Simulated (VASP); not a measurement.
# Co3Sn2S2: structure and properties in VASP, part 2 of 2

What structure and properties does PBEsol + U give Co3Sn2S2, and how near are they to the measured ones? The start is a cell from a database of measured crystal structures.

VASP 6.6.1; PBEsol, DFT+U (Co d 5 eV), spin-polarised from a ferromagnetic start; plane waves and PAW (Co, Sn_d, S).

Still holding for the runs below: The magnetic state follows from one typed start and may not be the lowest.

So far, moment of the cell, from the last line of the log (μB): 3.24 in steps 2, 3 and 4. The relaxed cell has a = 5.369, c = 13.283 Å (conventional setting).

### 6. Total and projected DOS (PBEsol + U)

Here the states are counted by energy and projected on the atoms. The mesh is finer than in the run before.

The input, INCAR:

```
SYSTEM = Co3Sn2S2
PREC = Accurate
ENCUT = 400
EDIFF = 1E-06
NELM = 100
ISMEAR = -5
SIGMA = 0.05
LREAL = .FALSE.
ALGO = Normal
GGA = PS
NBANDS = 56
ISPIN = 2
MAGMOM = 1.355 1.355 1.355 -0.23 -0.053 -0.107 -0.107
LDAU = .TRUE.
LDAUTYPE = 2
LDAUL = 2 -1 -1
LDAUU = 5 0 0
LDAUJ = 0 0 0
LDAUPRINT = 1
LASPH = .TRUE.
LMAXMIX = 4
LORBIT = 11
LWAVE = .FALSE.
LCHARG = .FALSE.
KPAR = 4
NEDOS = 2001
```

The input, POSCAR:

```
Co3Sn2S2
1.0
    2.6843312658      1.5497993788      4.4276319634
   -2.6843312658      1.5497993788      4.4276319634
    0.0000000000     -3.0995987578      4.4276319634
Co Sn S
3 2 2
Direct
    0.0000000000      0.0000000000      0.5000000000
    0.5000000000      0.0000000000      0.0000000000
    0.0000000000      0.5000000000      0.0000000000
    0.5000000000      0.5000000000      0.5000000000
    0.0000000000      0.0000000000      0.0000000000
    0.2849745796      0.2849745796      0.2849745796
    0.7150254204      0.7150254204      0.7150254204
```

The input, KPOINTS:

```
Automatic mesh
0
Gamma
9 9 9
0 0 0
```

Potentials, in the order of the species: Co, Sn_d and S (PBE family, release 64).

Run with:

```bash
$ mpirun -np 4 vasp_std
```

Wall time 5.4 min (4 MPI ranks of AMD EPYC 9R14 (Zen 4), shared host); peak memory 2.3 GiB.

With tetrahedra the forces and stress of a metal are not exact derivatives of the energy.

Numbers from this step:

| Quantity | Value |
| --- | --- |
| electronic steps | 29 |
| irreducible k points | 85 |
| Fermi energy | 8.980 eV |
| pressure | -0.2606 GPa |
| moment of the cell, from the last line of the log | 3.114 μB |
| DOS at the Fermi level | 2.271 states/eV/cell |

The density of states has structure finer than the step of the table below, so its rows give means over 0.5 eV, whole bins alone (the curve runs from -12.0 to 6.58 eV). Peaks (eV: height): total up -3.92: 9.96, -3.19: 7.24, -2.96: 7.05, -2.47: 9.97; total down -2.74: 7.59, -1.32: 9.97, -1.20: 9.88, 1.89: 5.79; Co d up -3.92: 7.45, -3.19: 5.79, -2.96: 5.58, -2.47: 8.33; Co d down -2.74: 5.06, -1.86: 4.10, -1.32: 7.55, -1.20: 7.09; S p up -4.91: 0.676, -4.42: 0.651, -4.19: 0.694, -3.99: 0.674.

States under -12.0 eV and over 6.6 eV are left out. Density of states against energy, zero at the Fermi level; means over each step; 7 of 16 lines; values in states/eV/cell:

```
energy (eV)  total up  total down  Co d up  Co d down   S p up  S p down  Sn p up
       -9.5         0           0        0          0        0         0        0
       -9.0     0.159       0.517  0.00208    0.00405   0.0124    0.0398   5.5e-4
       -8.5      1.84        1.51    0.120     0.0500   0.0996    0.0915   0.0136
       -8.0     0.944        1.12   0.0575     0.0462   0.0719    0.0773   0.0120
       -7.5     0.903       0.692    0.108     0.0288   0.0560    0.0493   0.0102
       -7.0     0.150       0.240   0.0411     0.0170  0.00479    0.0164   7.9e-4
       -6.5     0.641       0.265    0.168     0.0311    0.128    0.0467   0.0394
       -6.0      2.24        1.43    0.672      0.205    0.445     0.348    0.124
       -5.5      1.91        1.50    0.708      0.231    0.334     0.354   0.0959
       -5.0      3.01        1.53     1.41      0.259    0.404     0.347    0.164
       -4.5      3.12        2.26     1.77      0.521    0.412     0.464    0.135
       -4.0      6.66        1.99     4.55      0.633    0.541     0.463    0.282
       -3.5      4.71        2.61     3.56      0.817    0.205     0.640    0.175
       -3.0      5.13        3.02     4.05       1.62    0.210     0.297    0.104
       -2.5      5.22        4.58     4.22       2.94    0.165     0.303    0.122
       -2.0      3.34        3.40     2.17       2.28    0.380     0.231   0.0944
       -1.5      2.19        5.59     1.15       4.09    0.350     0.443   0.0980
       -1.0      1.99        3.89     1.02       2.55    0.331     0.384   0.0765
       -0.5      1.46        2.86    0.617       1.64    0.220     0.266   0.0986
        0.0     0.979        1.31    0.344      0.830    0.158    0.0347   0.0819
        0.5     0.761           0    0.225          0   0.0860         0    0.118
        1.0      1.19           0    0.338          0    0.141         0    0.209
        1.5      1.44        1.86    0.373      0.872    0.188    0.0579    0.279
        2.0      1.73        2.96    0.377       1.84    0.221     0.107    0.402
        2.5      1.05        3.51    0.189       2.39    0.125     0.154    0.276
        3.0      1.23        3.11    0.198       1.72    0.164     0.178    0.362
        3.5      2.07        2.09    0.315      0.840    0.275     0.221    0.652
        4.0      1.81        2.25    0.265      0.769    0.188     0.265    0.610
        4.5     0.365        1.14   0.0411      0.349   0.0201    0.0934   0.0777
        5.0     0.587        1.33   0.0449      0.388   0.0284    0.0805   0.0511
        5.5      1.03       0.998   0.0681      0.184   0.0624    0.0502   0.0609
        6.0      1.31        1.18   0.0848      0.171   0.0775    0.0577   0.0829
```

The finer mesh and the other smearing move the Fermi level by -0.02 eV from the 6×6×6 run, a small shift, which tests the Fermi level alone. Of the states within 0.3 eV of the Fermi level, the largest shares in the PAW spheres are Co d 52 %, Sn p 12 % and S p 8 %. The rest lies in smaller channels or between the spheres.

### 7. Zone-centre phonons (PBEsol + U)

Zone-centre modes test whether the atoms sit at a minimum within this cell. IBRION = 6 takes the force constants from differences of forces between displaced cells, so the forces must be tight.

INCAR, as its differences from that of step 6:

```diff
@@ -3,6 +3,6 @@
 ENCUT = 400
-EDIFF = 1E-06
+EDIFF = 1E-08
 NELM = 100
-ISMEAR = -5
-SIGMA = 0.05
+ISMEAR = 1
+SIGMA = 0.2
 LREAL = .FALSE.
@@ -10,3 +10,3 @@
 GGA = PS
-NBANDS = 56
+NBANDS = 45
 ISPIN = 2
@@ -25,2 +25,6 @@
 KPAR = 4
-NEDOS = 2001
+IBRION = 6
+NFREE = 2
+POTIM = 0.015
+ISIF = 2
+NSW = 1
```

POSCAR is that of step 6.

The input, KPOINTS:

```
Automatic mesh
0
Gamma
7 7 7
0 0 0
```

Run with:

```bash
$ mpirun -np 4 vasp_std
```

Wall time 1.7 h (4 MPI ranks); peak memory 5.5 GiB.

EDIFF was not reached within NELM cycles, so the run counts as unconverged.

### 8. Summary of results

| Property | Result |
| --- | --- |
| relaxed volume | 15.79 Å³/atom |
| relaxed conventional cell a, b, c | 5.369, 5.369, 13.283 Å; angles 90.0, 90.0, 120.0° |
| space group after relaxing, within 0.02 Å | R-3m (No. 166) |
| moment of the cell (9×9×9 mesh) | 3.11 μB |
| largest site moment (9×9×9 mesh) | 1.33 μB on Co1 |
| band gap | none, a metal |
| DOS at the Fermi level | 2.27 states/eV/cell |

What this shows: With PBEsol + U, Co3Sn2S2 relaxes to 15.79 Å³/atom in space group R-3m, comes out as a metal and keeps moments of up to 1.33 μB (9×9×9 mesh). Against the listed cell the volume lies +1.6 % (a +0.2 %, c +1.2 %). Not obtained: zone-centre phonons (PBEsol + U), because the run did not converge. Bands along the symmetry lines (PBEsol + U), spin up: Of the bands kept, 4 cross the Fermi level on this path. Bands along the symmetry lines (PBEsol + U), spin down: Of the bands kept, 1 crosses the Fermi level on this path. Spin-orbit coupling is left out, and with elements this heavy it would split and shift bands near the Fermi level. Only the typed magnetic starts were tried, so the magnetic ground state may differ and with it the other results. No search among competing phases was made, and a listed structure need not be the one stable at ambient conditions. All values are for a static lattice at zero temperature.

Computed beside measured:

| quantity | measured | PBEsol, DFT+U |
| --- | --- | --- |
| lattice constant a (Å) | 5.359 | 5.369 (+0.2 %) |
| lattice constant c (Å) | 13.115 | 13.283 (+1.3 %) |
| moment of Co (spin part, within the PAW sphere) (μB) | 0.28 | 1.33 (+374.3 %) |

Measured values from arxiv:2102.07050 (2021) and arxiv:2006.07339 (2020).

**Verdict.** The lattice constant a is off by +0.2 %. The lattice constant c is off by +1.3 %. The moment of Co is off by +374.3 %. Zero-point motion and thermal expansion (measured at up to 10 K) are not in the computed lattice constants.

[Lines on the potential files, build, host, timing and source positions are cut from VASP's logs without a mark.]

[Logs are printed without paths, hosts, clocks, repeated set-up lines and the standing remarks that a program may print on its own settings, such as how far it seeks lower states.]

[Hosts, paths, dates, database ids (printed as entryN), source tags and the programs' standing remarks are cut or masked in the printed files.]

[A measured line is paired with the nearest computed mode of its activity, which favours agreement.]

[In band tables of VASP the shares of atoms and orbitals are scaled to a sum of 1 inside the atoms' spheres.]
